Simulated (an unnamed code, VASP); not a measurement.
# SiO2 (amorphous SiO2) in two plane-wave programs

Wanted: the spread between two codes on one cell, functional and k mesh. Of the first pair: The structure shown is the start of the unnamed-code relaxation below; VASP solves that cell, so the two are compared at the walk's first step.

Main program and level: unnamed code; plane waves, with VASP 6.6.1 beside it; PBE.

### Step 1. Set-up

The cell holds 84 atoms: 28 Si and 56 O. Its edges and angles: a = 10.829 Å, b = 10.829 Å, c = 10.829 Å, α = 90.0°, β = 90.0°, γ = 90.0°. As first built, before any earlier steps moved the atoms or strained the cell (in the runner's words): 84 atoms (28 Si, 56 O) placed at random at 2.2 g/cm^3, melted at 5000 K for 10 ps at fixed volume with the Morse and Coulomb pair potential with partial charges (Pedone, Malavasi, Menziani, Cormack and Segre, J. Phys. Chem. B 110, 11780 (2006)). Quenched from 5000 K to 300 K at 50 K/ps and fixed volume, held 5 ps, then minimised at fixed cell.

### Step 2. The unnamed code: relaxation, PBE

The unnamed code runs on its default PAW (the set named soft_2) files.

The two programs are compared at the cell with which this relaxation starts, whose forces are those of its first step.

File input.yaml:

```yaml
crystal:
  lattice:
    - [10.8288, 0.0, 0.0]
    - [0.0, 10.8288, 0.0]
    - [0.0, 0.0, 10.8288]
  atoms:
    - { symbol: Si, position: [0.76409, 0.24778, 0.64739] }
    - { symbol: Si, position: [0.56312, 0.81438, 0.66784] }
    - { symbol: Si, position: [0.90056, 0.4959, 0.60026] }
    - { symbol: Si, position: [0.70373, 0.41643, 0.01548] }
    - { symbol: Si, position: [0.27775, 0.7913, 0.71061] }
    - { symbol: Si, position: [0.60189, 0.51132, 0.27567] }
    - { symbol: Si, position: [0.5679, 0.15027, 0.02526] }
    - { symbol: Si, position: [0.96143, 0.47643, 0.06141] }
    - { symbol: Si, position: [0.89726, 0.00831, 0.73668] }
    - { symbol: Si, position: [0.62938, 0.23803, 0.38119] }
    - { symbol: Si, position: [0.12633, 0.93376, 0.88838] }
    - { symbol: Si, position: [0.19033, 0.90401, 0.47302] }
    - { symbol: Si, position: [0.6155, 0.67753, 0.91372] }
    - { symbol: Si, position: [0.11605, 0.07111, 0.1408] }
    - { symbol: Si, position: [0.39543, 0.64262, 0.0979] }
    - { symbol: Si, position: [0.53711, 0.09551, 0.74732] }
    - { symbol: Si, position: [0.9859, 0.39223, 0.34306] }
    - { symbol: Si, position: [0.38336, 0.12573, 0.50302] }
    - { symbol: Si, position: [0.26511, 0.37387, 0.42188] }
    - { symbol: Si, position: [0.73856, 0.6923, 0.47523] }
    - { symbol: Si, position: [0.33417, 0.26006, 0.15887] }
    - { symbol: Si, position: [0.19603, 0.80272, 0.23072] }
    - { symbol: Si, position: [0.86564, 0.13681, 0.28401] }
    - { symbol: Si, position: [0.90033, 0.91649, 0.4633] }
    - { symbol: Si, position: [0.19492, 0.5121, 0.67906] }
    - { symbol: Si, position: [0.23453, 0.43753, 0.95561] }
    - { symbol: Si, position: [0.76068, 0.92418, 0.99335] }
    - { symbol: Si, position: [0.97398, 0.75979, 0.06748] }
    - { symbol: O, position: [0.63271, 0.28629, 0.00447] }
    - { symbol: O, position: [0.8114, 0.61368, 0.58296] }
    - { symbol: O, position: [0.04779, 0.93711, 0.44773] }
    - { symbol: O, position: [0.64267, 0.19965, 0.72141] }
    - { symbol: O, position: [0.50969, 0.1536, 0.42022] }
    - { symbol: O, position: [0.09267, 0.44349, 0.00293] }
    - { symbol: O, position: [0.72253, 0.18981, 0.27103] }
    - { symbol: O, position: [0.96494, 0.44878, 0.20814] }
    - { symbol: O, position: [0.03691, 0.98708, 0.78256] }
    - { symbol: O, position: [0.92063, 0.46066, 0.45519] }
    - { symbol: O, position: [0.2954, 0.01104, 0.4655] }
    - { symbol: O, position: [0.82452, 0.38287, 0.66326] }
    - { symbol: O, position: [0.19185, 0.84982, 0.60743] }
    - { symbol: O, position: [0.82043, 0.97443, 0.86297] }
    - { symbol: O, position: [0.13203, 0.03646, 0.99575] }
    - { symbol: O, position: [0.33709, 0.35187, 0.28028] }
    - { symbol: O, position: [0.12933, 0.39153, 0.37312] }
    - { symbol: O, position: [0.21973, 0.79519, 0.37504] }
    - { symbol: O, position: [0.3031, 0.55491, 0.01926] }
    - { symbol: O, position: [0.50717, 0.10842, 0.89207] }
    - { symbol: O, position: [0.26246, 0.46845, 0.54832] }
    - { symbol: O, position: [0.46008, 0.18004, 0.12894] }
    - { symbol: O, position: [0.30148, 0.24681, 0.48503] }
    - { symbol: O, position: [0.86549, 0.14533, 0.68722] }
    - { symbol: O, position: [0.06821, 0.74377, 0.18224] }
    - { symbol: O, position: [0.43029, 0.11266, 0.64469] }
    - { symbol: O, position: [0.16851, 0.94743, 0.20538] }
    - { symbol: O, position: [0.04192, 0.51026, 0.65561] }
    - { symbol: O, position: [0.84219, 0.78632, 0.42249] }
    - { symbol: O, position: [0.71514, 0.24053, 0.5052] }
    - { symbol: O, position: [0.93618, 0.25299, 0.34383] }
    - { symbol: O, position: [0.0568, 0.81588, 0.95505] }
    - { symbol: O, position: [0.69529, 0.79344, 0.96402] }
    - { symbol: O, position: [0.66162, 0.53492, 0.93139] }
    - { symbol: O, position: [0.84988, 0.39834, 0.00415] }
    - { symbol: O, position: [0.49229, 0.68646, 0.99634] }
    - { symbol: O, position: [0.92968, 0.62219, 0.03846] }
    - { symbol: O, position: [0.67221, 0.6065, 0.36978] }
    - { symbol: O, position: [0.97196, 0.1003, 0.17887] }
    - { symbol: O, position: [0.23862, 0.6495, 0.71762] }
    - { symbol: O, position: [0.41525, 0.80679, 0.66035] }
    - { symbol: O, position: [0.59559, 0.71445, 0.77338] }
    - { symbol: O, position: [0.87215, 0.92808, 0.612] }
    - { symbol: O, position: [0.23068, 0.43548, 0.80571] }
    - { symbol: O, position: [0.21123, 0.17734, 0.17892] }
    - { symbol: O, position: [0.25067, 0.87441, 0.83245] }
    - { symbol: O, position: [0.63426, 0.77538, 0.54461] }
    - { symbol: O, position: [0.6703, 0.03527, 0.04292] }
    - { symbol: O, position: [0.47957, 0.5745, 0.20813] }
    - { symbol: O, position: [0.58918, 0.37982, 0.35048] }
    - { symbol: O, position: [0.87128, 0.86834, 0.08239] }
    - { symbol: O, position: [0.3098, 0.74686, 0.15745] }
    - { symbol: O, position: [0.30676, 0.32927, 0.0288] }
    - { symbol: O, position: [0.58928, 0.95613, 0.71422] }
    - { symbol: O, position: [0.84662, 0.02403, 0.37757] }
    - { symbol: O, position: [0.68074, 0.47121, 0.15525] }
kpoints:
  mp_grid: { grid: [1, 1, 1] }
hamiltonian:
  xc: pbe
scf:
  occupations: { method: fermi_dirac, width: 0.025 }
output:
  forces: true
relax:
  f_tol: 0.04
  max_steps: 250
  cell: {}
```

Run with:

```sh
$ dft run input.yaml --threads 4 --pin off --max-ram 8192MiB --backend cpu --events-out ev --progress --plain --runs-dir out
```

Numbers of over 12 decimals in the logs are rounded to 6 here.

The program printed:

```text
Engine: dft, aarch64-unknown-linux-gnu
Pseudopotentials: kind: paw
Pseudopotential: Si, paw, valence charge 4, recommended cutoff 420 eV (normal), Si.paw
Pseudopotential: O, paw, valence charge 6, recommended cutoff 420 eV (normal), O.paw
Functional definition: PBE
  parameter kappa = 0.804
  parameter beta = 0.066725
  exchange = pbe_x(kappa = kappa, mu = beta*pi^2/3)
  correlation = pbe_c(beta = beta)
Crystal: 84 atoms, lattice volume = 1269.817 Å³
Basis set: ecut = 420 eV, 24837 PW (Γ), exchange–correlation on 150×150×150 points (8 copies of the dense FFT grid, shifted against one another)
Bands: 308, of which v1, the nominal top of the filled ones, is band 224 counted from 1 (223 counted from 0)
Symmetry: 1 space group operations
Space group: P1 (ITA 1), of the structure as read, at distance tolerance 1.1e-4 Å
k-points: 1
Non-local potential: Si, projectors of the file, l = 0: 2, l = 1: 2, l = 2: 2
Non-local potential: O, projectors of the file, l = 0: 2, l = 1: 2, l = 2: 1
PAW form: soft (Blöchl's): semilocal exchange-correlation on the pseudo side does not see the compensation charge
PAW one-centre angular grid: Si, 110 points (default); XC on 64 Gauss nodes
PAW one-centre angular grid: O, 110 points (default); XC on 64 Gauss nodes
Initial density: superposition of atomic densities (neutral atoms: chi_scale 0, normalization atom), corrected by the library's trained network
Initial wavefunctions: pseudopotential atomic-orbital guess
Functional: x = pbe(κ = 0.804, μ = 0.219515), c = pbe(β = 0.066725)
SCF iter   1: F=—  HF=-49664.524155 eV  |F-HF|=—  |Δ(HF+E_count)|=         —  Δρ=1.95e-3  dr2=3.94e-2  ethr=1.77e-3  ⟨swp⟩=7.0  Hψ=1532  notcnv=0  defer=50
preconditioner: auto → Resta (q_TF=auto, 2.293 Å⁻¹)  ε∞=2.8  [insulator: Δε(μ)=4.531 eV  Ē_g=16.239 eV  σ=0.025 eV  W_gap=1.00  n_scr=250 (ndim 8)  ℏωp=22.1 eV  f_vac=0.249  D(μ)=0.00/eV (n_scr^D=0)  ε∞_Penn≈2.8]
SCF iter   2: F=—  HF=-49664.526061 eV  |F-HF|=—  |Δ(HF+E_count)|=   1.91e-3  Δρ=9.38e-4  dr2=8.04e-3  ethr=8.79e-6  ⟨swp⟩=2.0  Hψ=527  notcnv=0  defer=80
SCF iter   3: F=—  HF=-49664.530230 eV  |F-HF|=—  |Δ(HF+E_count)|=   4.17e-3  Δρ=3.68e-4  dr2=1.98e-3  ethr=1.79e-6  ⟨swp⟩=2.0  Hψ=405  notcnv=0  defer=80
SCF iter   4: F=—  HF=-49664.530656 eV  |F-HF|=—  |Δ(HF+E_count)|=   4.25e-4  Δρ=1.01e-4  dr2=1.71e-4  ethr=4.42e-7  ⟨swp⟩=2.0  Hψ=403  notcnv=0  defer=80
SCF iter   5: F=—  HF=-49664.530674 eV  |F-HF|=—  |Δ(HF+E_count)|=   1.85e-5  Δρ=6.32e-5  dr2=4.27e-5  ethr=3.82e-8  ⟨swp⟩=2.0  Hψ=449  notcnv=0  defer=80
SCF iter   6: F=—  HF=-49664.528374 eV  |F-HF|=—  |Δ(HF+E_count)|=   2.30e-3  Δρ=1.64e-5  dr2=3.47e-6  ethr=9.53e-9  ⟨swp⟩=2.0  Hψ=452  notcnv=0  defer=80
SCF iter   7: F=—  HF=-49664.528373 eV  |F-HF|=—  |Δ(HF+E_count)|=   1.44e-6  Δρ=6.40e-6  dr2=5.29e-7  ethr=7.75e-10  ⟨swp⟩=2.0  Hψ=448  notcnv=0  defer=80
SCF iter   8: F=—  HF=-49664.528372 eV  |F-HF|=—  |Δ(HF+E_count)|=   3.31e-7  Δρ=3.53e-6  dr2=1.38e-7  ethr=2.23e-11  ⟨swp⟩=4.0  Hψ=943  notcnv=0
SCF iter   9: F=-49664.528372 eV  HF=-49664.528372 eV  |F-HF|=1.56e-8  |Δ(HF+E_count)|=   8.03e-8  Δρ=7.36e-7  dr2=9.43e-9  ethr=2.23e-11  ⟨swp⟩=4.0  Hψ=894  notcnv=0
SCF 1 converged in 9 iterations: F = -49664.528372 eV  dr2 = 9.43e-9
  greatest PAW one-centre occupation: 0.868 electrons in one spin orbital (limit 2), on the O atom at site 40 (counted from 0), in its partial waves of l = 0
relax step   1: F+E_penalty+E_count = -49664.52837212 eV  Δ(F+E_penalty+E_count) = +0.000e0 eV  max|allowed force component| = 1.903e0 eV/Å  Δτ_max = 0.0000 Å  P = +1.189 GPa  Ω = 1269.817 Å³  (9 SCF iters, dr2 threshold 1.00e-7 eV, accepted)
Crystal: 84 atoms, lattice volume = 1264.854 Å³
Basis set: ecut = 420 eV, 24705 PW (Γ), exchange–correlation on 150×150×150 points (8 copies of the dense FFT grid, shifted against one another)
Initial density: handed on by an earlier stage of this run
Initial wavefunctions: those handed on with the density
iter 1 solved again at ethr=2.98e-5 eV; its pass at ethr=3.10e-3 eV (dr2=1.34e-1 eV) is discarded
SCF iter   1: F=—  HF=-49665.679849 eV  |F-HF|=—  |Δ(HF+E_count)|=         —  Δρ=3.67e-3  dr2=1.33e-1  ethr=2.98e-5  ⟨swp⟩=8.0  Hψ=1563  notcnv=0
preconditioner: auto → Resta (q_TF=auto, 2.295 Å⁻¹)  ε∞=2.8  [insulator: Δε(μ)=4.676 eV  Ē_g=16.258 eV  σ=0.025 eV  W_gap=1.00  n_scr=250 (ndim 8)  ℏωp=22.1 eV  f_vac=0.246  D(μ)=0.00/eV (n_scr^D=0)  ε∞_Penn≈2.8]
SCF iter   2: F=—  HF=-49665.647058 eV  |F-HF|=—  |Δ(HF+E_count)|=   3.28e-2  Δρ=1.83e-3  dr2=3.16e-2  ethr=2.98e-5  ⟨swp⟩=5.0  Hψ=573  notcnv=0
SCF iter   3: F=—  HF=-49665.640428 eV  |F-HF|=—  |Δ(HF+E_count)|=   6.63e-3  Δρ=5.88e-4  dr2=3.39e-3  ethr=7.06e-6  ⟨swp⟩=4.0  Hψ=577  notcnv=0
SCF iter   4: F=—  HF=-49665.637395 eV  |F-HF|=—  |Δ(HF+E_count)|=   3.03e-3  Δρ=1.55e-4  dr2=2.83e-4  ethr=7.58e-7  ⟨swp⟩=2.0  Hψ=491  notcnv=0
[...]
atom  62  O     -0.00076584     0.00493048    -0.00220377
  atom  63  O      0.00235268     0.00175654    -0.00075887
  atom  64  O      0.00047359    -0.00138790    -0.00288404
  atom  65  O     -0.00047972    -0.00132122    -0.00001169
  atom  66  O      0.00025188     0.00118010    -0.00077569
  atom  67  O      0.00288544    -0.00169226    -0.00351395
  atom  68  O      0.00113855     0.00369759     0.00045693
  atom  69  O     -0.00199346    -0.00170038     0.00062080
  atom  70  O     -0.00176058     0.00016155    -0.00159540
  atom  71  O      0.00089780    -0.00015404     0.00175215
  atom  72  O      0.00030648    -0.00266628    -0.00418838
  atom  73  O     -0.00054726     0.00007569    -0.00045900
  atom  74  O      0.00389882    -0.00170215    -0.00417608
  atom  75  O     -0.00421090     0.00100575     0.00299577
  atom  76  O      0.00099266    -0.00177570     0.00223920
  atom  77  O     -0.00038256     0.00023189     0.00126859
  atom  78  O      0.00160332    -0.00103967    -0.00057834
  atom  79  O     -0.00228174    -0.00181166    -0.00309070
  atom  80  O     -0.00235052     0.00195316    -0.00030777
  atom  81  O     -0.00031016     0.00052329     0.00173668
  atom  82  O     -0.00085344    -0.00064956     0.00037515
  atom  83  O      0.00154400    -0.00081347     0.00130068
  atom  84  O      0.00109079     0.00001438     0.00015931
  max |Σ_I F_I| component: 3.97e-5 eV/Å
--- Stress (GPa, compression-positive) ---
       -0.013182       0.003676       0.006077
        0.003676      -0.011025      -0.000580
        0.006076      -0.000581      -0.017715
  P = ⅓ Tr σ = -0.0140 GPa (-0.140 kbar)
--- Relaxed structure (16 steps of the walk, 14 accepted, 2 SCFs on fresh bases) ---
  F+E_penalty+E_count = -49667.76867101 eV   max|allowed force component| = 7.546e-3 eV/Å   (the final SCF, on the basis selected at the relaxed cell)
  cell:  # Å, volume = 1201.5572 Å³
    - [10.592765, 0.042913, 0.161653]
    - [0.042913, 10.702860, -0.094478]
    - [0.161653, -0.094478, 10.601762]
  atoms:
    - { symbol: Si, position: [0.767920, 0.247033, 0.647068] }
    - { symbol: Si, position: [0.550678, 0.811363, 0.673713] }
    - { symbol: Si, position: [0.899628, 0.492520, 0.599622] }
    - { symbol: Si, position: [0.709628, 0.421933, 0.013100] }
    - { symbol: Si, position: [0.269130, 0.785889, 0.705732] }
    - { symbol: Si, position: [0.607322, 0.511628, 0.281222] }
    - { symbol: Si, position: [0.560973, 0.156591, 0.017114] }
    - { symbol: Si, position: [0.961883, 0.490225, 0.058054] }
    - { symbol: Si, position: [0.909156, 0.020024, 0.736119] }
    - { symbol: Si, position: [0.632349, 0.238400, 0.381189] }
    - { symbol: Si, position: [0.124644, 0.938289, 0.890230] }
    - { symbol: Si, position: [0.192669, 0.894694, 0.471111] }
    - { symbol: Si, position: [0.614459, 0.680378, 0.912515] }
    - { symbol: Si, position: [0.121590, 0.065119, 0.144804] }
    - { symbol: Si, position: [0.408709, 0.630331, 0.101664] }
    - { symbol: Si, position: [0.533835, 0.096297, 0.746604] }
    - { symbol: Si, position: [0.984285, 0.389813, 0.341427] }
    - { symbol: Si, position: [0.382851, 0.121304, 0.499404] }
    - { symbol: Si, position: [0.263630, 0.367571, 0.422825] }
    - { symbol: Si, position: [0.746934, 0.691984, 0.485728] }
    - { symbol: Si, position: [0.325737, 0.260424, 0.162122] }
    - { symbol: Si, position: [0.186336, 0.795031, 0.226808] }
    - { symbol: Si, position: [0.871056, 0.131368, 0.293534] }
    - { symbol: Si, position: [0.906724, 0.915698, 0.469929] }
    - { symbol: Si, position: [0.199402, 0.502145, 0.676002] }
    - { symbol: Si, position: [0.245006, 0.438230, 0.950005] }
    - { symbol: Si, position: [0.754258, 0.929459, 0.981434] }
    - { symbol: Si, position: [0.957652, 0.772715, 0.071414] }
    - { symbol: O, position: [0.637871, 0.288428, -0.00363765] }
    - { symbol: O, position: [0.812600, 0.619999, 0.604285] }
    - { symbol: O, position: [0.054184, 0.951776, 0.438179] }
    - { symbol: O, position: [0.647445, 0.197920, 0.730656] }
    - { symbol: O, position: [0.509736, 0.148036, 0.410086] }
    - { symbol: O, position: [0.103700, 0.482790, -0.00268925] }
    - { symbol: O, position: [0.728435, 0.188401, 0.263229] }
    - { symbol: O, position: [0.963745, 0.447206, 0.204087] }
    - { symbol: O, position: [0.055601, 1.003767, 0.773129] }
    - { symbol: O, position: [0.899266, 0.463754, 0.447994] }
    - { symbol: O, position: [0.308971, -0.00655405, 0.461529] }
    - { symbol: O, position: [0.817995, 0.387888, 0.677501] }
    - { symbol: O, position: [0.166583, 0.835473, 0.608238] }
    - { symbol: O, position: [0.826679, 1.001896, 0.866385] }
    - { symbol: O, position: [0.143562, 0.051696, 0.992133] }
    - { symbol: O, position: [0.342556, 0.357080, 0.284045] }
    - { symbol: O, position: [0.127631, 0.410799, 0.378106] }
    - { symbol: O, position: [0.220626, 0.776921, 0.373545] }
    - { symbol: O, position: [0.353558, 0.536590, -0.00668616] }
    - { symbol: O, position: [0.481441, 0.122314, 0.890854] }
    - { symbol: O, position: [0.283480, 0.464415, 0.545814] }
    - { symbol: O, position: [0.457876, 0.180780, 0.134692] }
    - { symbol: O, position: [0.277946, 0.231288, 0.485517] }
    - { symbol: O, position: [0.888181, 0.157941, 0.677554] }
[...]
- { symbol: O, position: [0.476052, 0.570955, 0.225759] }
    - { symbol: O, position: [0.583744, 0.381250, 0.357199] }
    - { symbol: O, position: [0.844545, 0.877422, 0.094052] }
    - { symbol: O, position: [0.290032, 0.717653, 0.143997] }
    - { symbol: O, position: [0.287618, 0.314655, 0.025320] }
    - { symbol: O, position: [0.584003, 0.951045, 0.729724] }
    - { symbol: O, position: [0.833279, 0.020563, 0.390156] }
    - { symbol: O, position: [0.695898, 0.475631, 0.158022] }
```

Wall time 3.4 min (4 threads of Arm Neoverse V1, shared host); peak memory 1.4 GiB.

(Part 1 of 2 ends here.)

[Lines on the potential files, build, host, timing and source positions are cut from VASP's logs without a mark.]

[Logs are printed without paths, hosts, clocks, repeated set-up lines and the standing remarks that a program may print on its own settings, such as how far it seeks lower states.]

[Hosts, paths, dates, database ids (printed as entryN), source tags and the programs' standing remarks are cut or masked in the printed files.]

[VASP runs that did not converge can be left out without a line of their own.]
